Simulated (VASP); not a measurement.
# Sc2MnSe4 with PBEsol + U: from relaxation to properties, part 5 of 10

How well does PBEsol + U reproduce what experiment finds for Sc2MnSe4? The cell is relaxed first, and properties follow on it. The start is a computed cell from the Materials Project.

VASP 6.6.1; PBEsol, DFT+U (Mn d 4 eV), spin-polarised from a ferromagnetic start; plane waves and PAW (Sc_sv, Mn_pv, Se).

Still holding for the runs below: The magnetic state follows from one typed start and may not be the lowest. Experiment finds antiferromagnetic order in this phase (below 2.04 K, arxiv:2204.00677), so this ferromagnetic run describes another state.

So far, gap on the k-mesh (eV): 0.483 in steps 2, 3 and 4.

## 5. Bands along the symmetry lines (PBEsol + U)

Levels along the symmetry lines show where the bands peak and cross; KPOINTS_OPT computes them in the converged potential.

INCAR

```
SYSTEM = Sc2MnSe4
PREC = Accurate
ENCUT = 400
EDIFF = 1E-06
NELM = 100
ISMEAR = 0
SIGMA = 0.05
LREAL = .FALSE.
ALGO = Normal
GGA = PS
NBANDS = 104
ISPIN = 2
MAGMOM = 0.052 0.052 0.052 0.052 4.525 4.525 -0.002 -0.002 -0.002 -0.002 -0.002 -0.002 -0.002 -0.002
LDAU = .TRUE.
LDAUTYPE = 2
LDAUL = -1 2 -1
LDAUU = 0 4 0
LDAUJ = 0 0 0
LDAUPRINT = 1
LASPH = .TRUE.
LMAXMIX = 4
LORBIT = 11
LWAVE = .FALSE.
LCHARG = .FALSE.
KPAR = 8
```

POSCAR

```
Sc2MnSe4
1.0
    0.0000000000      5.5341542878      5.5341542878
    5.5341542878      0.0000000000      5.5341542878
    5.5341542878      5.5341542878      0.0000000000
Sc Mn Se
4 2 8
Direct
    0.1250000000      0.1250000000      0.1250000000
    0.6250000000      0.1250000000      0.1250000000
    0.1250000000      0.6250000000      0.1250000000
    0.1250000000      0.1250000000      0.6250000000
    0.5000000000      0.5000000000      0.5000000000
    0.7500000000      0.7500000000      0.7500000000
    0.3676324758      0.8971025627      0.3676324758
    0.8823675242      0.8823675242      0.3528974373
    0.3528974373      0.8823675242      0.8823675242
    0.8823675242      0.8823675242      0.8823675242
    0.8971025627      0.3676324758      0.3676324758
    0.3676324758      0.3676324758      0.3676324758
    0.3676324758      0.3676324758      0.8971025627
    0.8823675242      0.3528974373      0.8823675242
```

KPOINTS

```
Automatic mesh
0
Gamma
4 4 4
0 0 0
```

KPOINTS_OPT

```
Line mode
12
Line-mode
Reciprocal
  0.00000000   0.00000000   0.00000000 GAMMA
  0.50000000   0.00000000   0.50000000 X

  0.50000000   0.00000000   0.50000000 X
  0.50000000   0.25000000   0.75000000 W

  0.50000000   0.25000000   0.75000000 W
  0.37500000   0.37500000   0.75000000 K

  0.37500000   0.37500000   0.75000000 K
  0.00000000   0.00000000   0.00000000 GAMMA

  0.00000000   0.00000000   0.00000000 GAMMA
  0.50000000   0.50000000   0.50000000 L

  0.50000000   0.50000000   0.50000000 L
  0.62500000   0.25000000   0.62500000 U

  0.62500000   0.25000000   0.62500000 U
  0.50000000   0.25000000   0.75000000 W

  0.50000000   0.25000000   0.75000000 W
  0.50000000   0.50000000   0.50000000 L

  0.50000000   0.50000000   0.50000000 L
  0.37500000   0.37500000   0.75000000 K

  0.62500000   0.25000000   0.62500000 U
  0.50000000   0.00000000   0.50000000 X
```

The projector-augmented-wave data sets are Sc_sv, Mn_pv and Se (PBE family, release 64).

Command:

```sh
$ mpirun -np 8 vasp_std
```

Log:

```text
[... set-up lines as in an earlier step ...]
 entering main loop
       N       E                     dE             d eps       ncg     rms          rms(c)
DAV:   1     0.135368630148E+04    0.13537E+04   -0.44137E+04  3560   0.899E+02
DAV:   2     0.484652952693E+02   -0.13052E+04   -0.12321E+04  3328   0.324E+02
DAV:   3    -0.895723070151E+02   -0.13804E+03   -0.12947E+03  4464   0.114E+02
DAV:   4    -0.100302312925E+03   -0.10730E+02   -0.10649E+02  5344   0.353E+01
DAV:   5    -0.100444088788E+03   -0.14178E+00   -0.14162E+00  5184   0.540E+00    0.216E+01
DAV:   6    -0.916326070831E+02    0.88115E+01   -0.23235E+01  4888   0.292E+01    0.178E+01
DAV:   7    -0.920835391912E+02   -0.45093E+00   -0.53931E+00  4592   0.843E+00    0.108E+01
DAV:   8    -0.922571727732E+02   -0.17363E+00   -0.38038E-01  4688   0.240E+00    0.473E+00
DAV:   9    -0.922142419785E+02    0.42931E-01   -0.84060E-02  4240   0.106E+00    0.122E+00
DAV:  10    -0.922187559691E+02   -0.45140E-02   -0.21057E-02  4688   0.657E-01    0.393E-01
DAV:  11    -0.922191866673E+02   -0.43070E-03   -0.18272E-03  4528   0.197E-01    0.222E-01
DAV:  12    -0.922195934727E+02   -0.40681E-03   -0.71538E-04  4408   0.901E-02    0.114E-01
DAV:  13    -0.922197843796E+02   -0.19091E-03   -0.16215E-04  4360   0.464E-02    0.361E-02
DAV:  14    -0.922198218273E+02   -0.37448E-04   -0.25582E-05  4040   0.214E-02    0.229E-02
DAV:  15    -0.922198375948E+02   -0.15767E-04   -0.99491E-06  3520   0.104E-02    0.996E-03
DAV:  16    -0.922198401414E+02   -0.25466E-05   -0.16302E-06  3352   0.454E-03    0.387E-03
DAV:  17    -0.922198408633E+02   -0.72192E-06   -0.42001E-07  2608   0.288E-03
   1 F= -.92219841E+02 E0= -.92219841E+02  d E =-.919832E-13  mag=    10.0000
 Start KPOINTS_OPT (optional k-point list driver)
k-point batch [1-8\120]
       N       E                     dE             ncg
DAV:   1    -0.195065641989E+04   -0.67481E+04     3584
DAV:   2    -0.119808510503E+05   -0.10030E+05     3328
DAV:   3    -0.129419307452E+05   -0.96108E+03     4352
DAV:   4    -0.130179067577E+05   -0.75976E+02     4952
DAV:   5    -0.130198604313E+05   -0.19537E+01     4744
DAV:   6    -0.130199713774E+05   -0.11095E+00     5016
DAV:   7    -0.130199743010E+05   -0.29236E-02     4920
DAV:   8    -0.130199744013E+05   -0.10035E-03     4752
DAV:   9    -0.130199744036E+05   -0.22442E-05     2864
DAV:  10    -0.130199744038E+05   -0.22912E-06     2304
[...]
k-point batch [113-120\120]
       N       E                     dE             ncg
DAV:   1    -0.196148926455E+04   -0.17091E+05     3520
DAV:   2    -0.120291685185E+05   -0.10068E+05     3336
DAV:   3    -0.129672871942E+05   -0.93812E+03     4192
DAV:   4    -0.130355019628E+05   -0.68215E+02     5056
DAV:   5    -0.130372101482E+05   -0.17082E+01     4944
DAV:   6    -0.130373065535E+05   -0.96405E-01     5112
DAV:   7    -0.130373103772E+05   -0.38237E-02     4960
DAV:   8    -0.130373105521E+05   -0.17497E-03     4856
DAV:   9    -0.130373105553E+05   -0.31425E-05     3200
DAV:  10    -0.130373105553E+05   -0.64852E-07     2528
```

Run time: 7.4 min. Hardware: 8 MPI ranks of Intel Xeon 6975P-C (Granite Rapids), shared host; peak memory 6 GiB; 59 min of CPU time.

From OUTCAR (step 5):

```text
   k-points           NKPTS =      8   k-points in BZ     NKDIM =      8   number of bands    NBANDS=    104

   NELECT =     118.0000    total number of electrons

atom =   5  type =  2  l = 2

 onsite density matrix

spin component  1

  0.9351 -0.0000  0.0000  0.0000 -0.0000
 -0.0000  0.9351  0.0000 -0.0000 -0.0000
  0.0000  0.0000  0.9323  0.0000 -0.0000
  0.0000 -0.0000  0.0000  0.9351 -0.0000
 -0.0000 -0.0000 -0.0000 -0.0000  0.9323

spin component  2

  0.0598  0.0000 -0.0000 -0.0000  0.0000
  0.0000  0.0598 -0.0000  0.0000  0.0000
 -0.0000 -0.0000  0.0204 -0.0000 -0.0000
 -0.0000  0.0000 -0.0000  0.0598  0.0000
  0.0000  0.0000 -0.0000  0.0000  0.0204

 occupancies and eigenvectors

  o =  0.0204  v =  0.0000  0.0000  0.0000  0.0000  0.0000  0.0000 -0.0000 -0.0040 -0.0000 -1.0000      0.0000  0.0000  0.0000  0.0000  0.0000  0.0000  0.0000  0.0000  0.0000  0.0000
  o =  0.0204  v =  0.0000  0.0000  0.0000  0.0000  0.0000  0.0000 -0.0000  1.0000 -0.0000 -0.0040      0.0000  0.0000  0.0000  0.0000  0.0000  0.0000  0.0000  0.0000  0.0000  0.0000
  o =  0.0598  v =  0.0000  0.0000  0.0000  0.0000  0.0000  0.0000 -0.0007 -0.0000  1.0000 -0.0000      0.0000  0.0000  0.0000  0.0000  0.0000  0.0000  0.0000  0.0000  0.0000  0.0000
  o =  0.0598  v =  0.0000  0.0000  0.0000  0.0000  0.0000  1.0000  0.0000  0.0000  0.0000  0.0000      0.0000  0.0000  0.0000  0.0000  0.0000  0.0000  0.0000  0.0000  0.0000  0.0000
  o =  0.0598  v =  0.0000  0.0000  0.0000  0.0000  0.0000  0.0000  1.0000  0.0000  0.0007 -0.0000      0.0000  0.0000  0.0000  0.0000  0.0000  0.0000  0.0000  0.0000  0.0000  0.0000
  o =  0.9323  v =  0.0000 -0.0000  0.9960  0.0000  0.0892  0.0000  0.0000  0.0000  0.0000  0.0000      0.0000  0.0000  0.0000  0.0000  0.0000  0.0000  0.0000  0.0000  0.0000  0.0000
  o =  0.9323  v =  0.0000 -0.0000  0.0892 -0.0000 -0.9960  0.0000  0.0000  0.0000  0.0000  0.0000      0.0000  0.0000  0.0000  0.0000  0.0000  0.0000  0.0000  0.0000  0.0000  0.0000
  o =  0.9351  v =  0.0000  0.1112  0.0000 -0.9938  0.0000  0.0000  0.0000  0.0000  0.0000  0.0000      0.0000  0.0000  0.0000  0.0000  0.0000  0.0000  0.0000  0.0000  0.0000  0.0000
  o =  0.9351  v =  1.0000  0.0000  0.0000  0.0000  0.0000  0.0000  0.0000  0.0000  0.0000  0.0000      0.0000  0.0000  0.0000  0.0000  0.0000  0.0000  0.0000  0.0000  0.0000  0.0000
  o =  0.9351  v =  0.0000 -0.9938 -0.0000 -0.1112  0.0000  0.0000  0.0000  0.0000  0.0000  0.0000      0.0000  0.0000  0.0000  0.0000  0.0000  0.0000  0.0000  0.0000  0.0000  0.0000

atom =   6  type =  2  l = 2

 onsite density matrix

spin component  1

  0.9351 -0.0000  0.0000 -0.0000  0.0000
 -0.0000  0.9351  0.0000 -0.0000  0.0000
  0.0000  0.0000  0.9323  0.0000  0.0000
 -0.0000 -0.0000  0.0000  0.9351 -0.0000
  0.0000  0.0000  0.0000 -0.0000  0.9323

spin component  2

  0.0598  0.0000 -0.0000  0.0000 -0.0000
  0.0000  0.0598 -0.0000  0.0000 -0.0000
 -0.0000 -0.0000  0.0204 -0.0000 -0.0000
  0.0000  0.0000 -0.0000  0.0598  0.0000
 -0.0000 -0.0000 -0.0000  0.0000  0.0204

 occupancies and eigenvectors

  o =  0.0204  v =  0.0000  0.0000  0.0000  0.0000  0.0000  0.0000 -0.0000  0.0487  0.0000  0.9988      0.0000  0.0000  0.0000  0.0000  0.0000  0.0000  0.0000  0.0000  0.0000  0.0000
  o =  0.0204  v =  0.0000  0.0000  0.0000  0.0000  0.0000  0.0000 -0.0000 -0.9988  0.0000  0.0487      0.0000  0.0000  0.0000  0.0000  0.0000  0.0000  0.0000  0.0000  0.0000  0.0000
  o =  0.0598  v =  0.0000  0.0000  0.0000  0.0000  0.0000  0.0000  1.0000 -0.0000  0.0072 -0.0000      0.0000  0.0000  0.0000  0.0000  0.0000  0.0000  0.0000  0.0000  0.0000  0.0000
  o =  0.0598  v =  0.0000  0.0000  0.0000  0.0000  0.0000  1.0000  0.0000  0.0000  0.0000  0.0000      0.0000  0.0000  0.0000  0.0000  0.0000  0.0000  0.0000  0.0000  0.0000  0.0000
  o =  0.0598  v =  0.0000  0.0000  0.0000  0.0000  0.0000  0.0000  0.0072 -0.0000 -1.0000  0.0000      0.0000  0.0000  0.0000  0.0000  0.0000  0.0000  0.0000  0.0000  0.0000  0.0000
  o =  0.9323  v =  0.0000  0.0000  0.9993 -0.0000  0.0363  0.0000  0.0000  0.0000  0.0000  0.0000      0.0000  0.0000  0.0000  0.0000  0.0000  0.0000  0.0000  0.0000  0.0000  0.0000
  o =  0.9323  v =  0.0000 -0.0000  0.0363 -0.0000 -0.9993  0.0000  0.0000  0.0000  0.0000  0.0000      0.0000  0.0000  0.0000  0.0000  0.0000  0.0000  0.0000  0.0000  0.0000  0.0000
  o =  0.9351  v =  1.0000  0.0000  0.0000  0.0000  0.0000  0.0000  0.0000  0.0000  0.0000  0.0000      0.0000  0.0000  0.0000  0.0000  0.0000  0.0000  0.0000  0.0000  0.0000  0.0000
  o =  0.9351  v =  0.0000 -0.9988  0.0000 -0.0493  0.0000  0.0000  0.0000  0.0000  0.0000  0.0000      0.0000  0.0000  0.0000  0.0000  0.0000  0.0000  0.0000  0.0000  0.0000  0.0000
  o =  0.9351  v =  0.0000  0.0493 -0.0000 -0.9988  0.0000  0.0000  0.0000  0.0000  0.0000  0.0000      0.0000  0.0000  0.0000  0.0000  0.0000  0.0000  0.0000  0.0000  0.0000  0.0000

 E-fermi :   3.3719

 spin component 2
 k-point     1 :       0.0000    0.0000    0.0000
  band No.  band energies     occupation
    ...
     50       1.7691      1.00000
     51       1.7691      1.00000
     52       2.5760      1.00000
     53       2.5760      1.00000
     54       2.5760      1.00000
     55       3.9965      0.00000
     56       3.9965      0.00000
     57       4.0029      0.00000
     58       4.9571      0.00000
     59       4.9571      0.00000
    ...

 k-point     2 :       0.2500    0.0000    0.0000
  band No.  band energies     occupation
    ...
     50       1.6226      1.00000
     51       1.7688      1.00000
     52       1.9539      1.00000
     53       2.4621      1.00000
     54       2.4621      1.00000
     55       4.2793      0.00000
     56       4.3295      0.00000
     57       4.3295      0.00000
     58       4.9325      0.00000
     59       5.0112      0.00000
    ...

  Total       -0.0224025     -0.0224025     -0.0224025      0.0000000      0.0000000     -0.0000000
  in kB       -0.1058822     -0.1058822     -0.1058822      0.0000000      0.0000000     -0.0000000
  external PRESSURE =      -0.1058822 kB  Pullay stress =       0.0000000 kB

 POSITION                                       TOTAL-FORCE (eV/Angst)
 -----------------------------------------------------------------------------------
      1.38354      1.38354      1.38354         0.000000     -0.000000      0.000000
      1.38354      4.15062      4.15062        -0.000000      0.000000      0.000000
      4.15062      1.38354      4.15062         0.000000     -0.000000      0.000000
      4.15062      4.15062      1.38354        -0.000000      0.000000      0.000000
      5.53415      5.53415      5.53415         0.000000      0.000000      0.000000
      8.30123      8.30123      8.30123        -0.000000     -0.000000      0.000000
      6.99924      4.06907      6.99924        -0.002026      0.002026     -0.002026
      6.83615      6.83615      9.76632         0.002026      0.002026     -0.002026
      9.76632      6.83615      6.83615        -0.002026      0.002026      0.002026
      9.76632      9.76632      9.76632        -0.002026     -0.002026     -0.002026
      4.06907      6.99924      6.99924         0.002026     -0.002026     -0.002026
      4.06907      4.06907      4.06907         0.002026      0.002026      0.002026
      6.99924      6.99924      4.06907        -0.002026     -0.002026      0.002026
      6.83615      9.76632      6.83615         0.002026     -0.002026      0.002026
 -----------------------------------------------------------------------------------
    total drift:                                0.000000      0.000000      0.000000

  FREE ENERGIE OF THE ION-ELECTRON SYSTEM (eV)
  ---------------------------------------------------
  free  energy   TOTEN  =       -92.2198408633 eV

  energy  without entropy=      -92.2198408633  energy(sigma->0) =      -92.21984086

[... 21 parts as in an earlier step ...]

[... 1 further part left out ...]
```

Spin-orbit coupling is off here; it would split degenerate levels.

This step gave:

* bands: 104
* Fermi energy: 3.372 eV
* pressure: -0.01059 GPa
* least gap on mesh and path: 0.4828 eV
* least direct gap on mesh and path: 0.4828 eV

Spin up. The electronic bands at the labelled points (eV, zero at the valence-band top; v1 is the highest filled band, c1 the lowest empty one):

```tsv
point	v4	v3	v2	v1	c1	c2	c3	c4
Γ	-1.38	0.00	0.00	0.00	0.48	0.97	0.97	1.77
0.45 of the way	-1.33	-0.89	-0.38	-0.38	0.92	1.36	1.39	1.66
X	-1.03	-1.03	-1.01	-1.01	1.27	1.27	2.12	2.12
0.45 of the way	-1.14	-1.14	-1.03	-1.03	1.39	1.39	2.03	2.03
W	-1.35	-1.35	-1.04	-1.04	1.73	1.73	1.73	1.73
0.45 of the way	-1.32	-1.29	-1.05	-0.94	1.56	1.61	1.84	1.90
K	-1.29	-1.25	-1.01	-0.86	1.46	1.53	1.98	1.99
0.45 of the way	-1.21	-1.20	-0.66	-0.29	1.21	1.42	1.49	1.84
Γ	-1.38	0.00	0.00	0.00	0.48	0.97	0.97	1.77
0.45 of the way	-1.22	-0.93	-0.18	-0.18	0.90	1.23	1.23	1.88
L	-1.02	-1.02	-0.50	-0.50	1.51	1.51	1.53	1.68
0.45 of the way	-1.15	-1.03	-0.83	-0.60	1.50	1.65	1.66	1.77
U	-1.29	-1.25	-1.01	-0.86	1.46	1.53	1.98	1.99
0.45 of the way	-1.31	-1.28	-1.04	-0.92	1.53	1.59	1.86	1.92
W	-1.35	-1.35	-1.04	-1.04	1.73	1.73	1.73	1.73
0.55 of the way	-1.18	-1.06	-0.91	-0.64	1.57	1.58	1.73	1.79
L	-1.02	-1.02	-0.50	-0.50	1.51	1.51	1.53	1.68
0.55 of the way	-1.17	-1.03	-0.95	-0.64	1.50	1.68	1.71	1.78
K	-1.29	-1.25	-1.01	-0.86	1.46	1.53	1.98	1.99
jump to U	-1.29	-1.25	-1.01	-0.86	1.46	1.53	1.98	1.99
0.55 of the way	-1.11	-1.09	-1.02	-0.98	1.33	1.34	2.07	2.09
X	-1.03	-1.03	-1.01	-1.01	1.27	1.27	2.12	2.12
```

Of the projections kept (Sc, Mn, Se), the largest for each band there; the rest of the weight can lie on other orbitals:

```tsv
point	v4	v3	v2	v1	c1	c2	c3	c4
Γ	Se 0.92	Se 0.86	Se 0.86	Se 0.86	Sc 0.73	Sc 0.92	Sc 0.92	Sc 0.93
X	Se 0.71	Se 0.71	Se 0.87	Se 0.87	Sc 0.89	Sc 0.89	Sc 0.93	Sc 0.93
W	Se 0.77	Se 0.77	Se 0.74	Se 0.74	Sc 0.87	Sc 0.87	Sc 0.90	Sc 0.90
K	Se 0.67	Se 0.64	Se 0.73	Se 0.83	Sc 0.90	Sc 0.86	Sc 0.86	Sc 0.93
Γ	Se 0.92	Se 0.86	Se 0.86	Se 0.86	Sc 0.73	Sc 0.92	Sc 0.92	Sc 0.93
L	Se 0.65	Se 0.65	Se 0.81	Se 0.81	Sc 0.92	Sc 0.92	Sc 0.82	Sc 0.83
```

Spin down. The electronic bands at the labelled points (eV, zero at the valence-band top; v1 is the highest filled band, c1 the lowest empty one):

```tsv
point	v4	v3	v2	v1	c1	c2	c3	c4
Γ	-1.36	-0.56	-0.56	-0.56	0.86	0.86	0.87	1.82
0.45 of the way	-1.38	-1.28	-0.76	-0.76	0.98	1.33	1.38	1.70
X	-1.49	-1.49	-0.96	-0.96	1.33	1.33	1.99	1.99
0.45 of the way	-1.47	-1.47	-1.04	-1.04	1.42	1.42	1.92	1.92
W	-1.38	-1.38	-1.20	-1.20	1.62	1.62	1.76	1.76
0.45 of the way	-1.46	-1.37	-1.26	-1.04	1.51	1.61	1.78	1.86
K	-1.63	-1.33	-1.31	-0.92	1.42	1.58	1.82	1.96
0.45 of the way	-1.34	-1.27	-0.95	-0.74	1.30	1.38	1.40	1.82
Γ	-1.36	-0.56	-0.56	-0.56	0.86	0.86	0.87	1.82
0.45 of the way	-1.25	-1.20	-0.66	-0.66	1.11	1.15	1.15	1.80
L	-1.49	-1.04	-0.79	-0.79	1.39	1.51	1.51	1.81
0.45 of the way	-1.48	-1.15	-1.06	-0.84	1.43	1.60	1.65	1.78
U	-1.63	-1.33	-1.31	-0.92	1.42	1.58	1.82	1.96
0.45 of the way	-1.49	-1.37	-1.27	-1.01	1.49	1.60	1.79	1.88
W	-1.38	-1.38	-1.20	-1.20	1.62	1.62	1.76	1.76
0.55 of the way	-1.48	-1.22	-1.07	-0.89	1.47	1.58	1.71	1.78
L	-1.49	-1.04	-0.79	-0.79	1.39	1.51	1.51	1.81
0.55 of the way	-1.46	-1.19	-1.16	-0.86	1.44	1.64	1.70	1.76
K	-1.63	-1.33	-1.31	-0.92	1.42	1.58	1.82	1.96
jump to U	-1.63	-1.33	-1.31	-0.92	1.42	1.58	1.82	1.96
0.55 of the way	-1.53	-1.44	-1.05	-0.95	1.36	1.40	1.94	1.98
X	-1.49	-1.49	-0.96	-0.96	1.33	1.33	1.99	1.99
```

Of the projections kept (Sc, Mn, Se), the largest for each band there; the rest of the weight can lie on other orbitals:

```tsv
point	v4	v3	v2	v1	c1	c2	c3	c4
Γ	Se 0.92	Se 0.87	Se 0.87	Se 0.87	Sc 0.85	Sc 0.85	Sc 0.79	Sc 0.92
X	Se 0.80	Se 0.80	Se 0.90	Se 0.90	Sc 0.88	Sc 0.88	Sc 0.58	Sc 0.58
W	Se 0.84	Se 0.84	Se 0.79	Se 0.79	Sc 0.74	Sc 0.74	Sc 0.85	Sc 0.85
K	Se 0.78	Se 0.81	Se 0.81	Se 0.88	Sc 0.82	Sc 0.83	Sc 0.74	Sc 0.60
Γ	Se 0.92	Se 0.87	Se 0.87	Se 0.87	Sc 0.85	Sc 0.85	Sc 0.79	Sc 0.92
L	Se 0.74	Se 0.92	Se 0.85	Se 0.85	Sc 0.74	Sc 0.89	Sc 0.89	Sc 0.82
```

The path finds the gap of the mesh within 0.02 eV, so the mesh comes close to both band edges.

[end of part 5 of 10]

[Lines on the potential files, build, host, timing and source positions are cut from VASP's logs without a mark.]

[Logs are printed without paths, hosts, clocks, repeated set-up lines and the standing remarks that a program may print on its own settings, such as how far it seeks lower states.]

[Hosts, paths, dates, database ids (printed as entryN), source tags and the programs' standing remarks are cut or masked in the printed files.]

[A measured line is paired with the nearest computed mode of its activity, which favours agreement.]

[In band tables of VASP the shares of atoms and orbitals are scaled to a sum of 1 inside the atoms' spheres.]
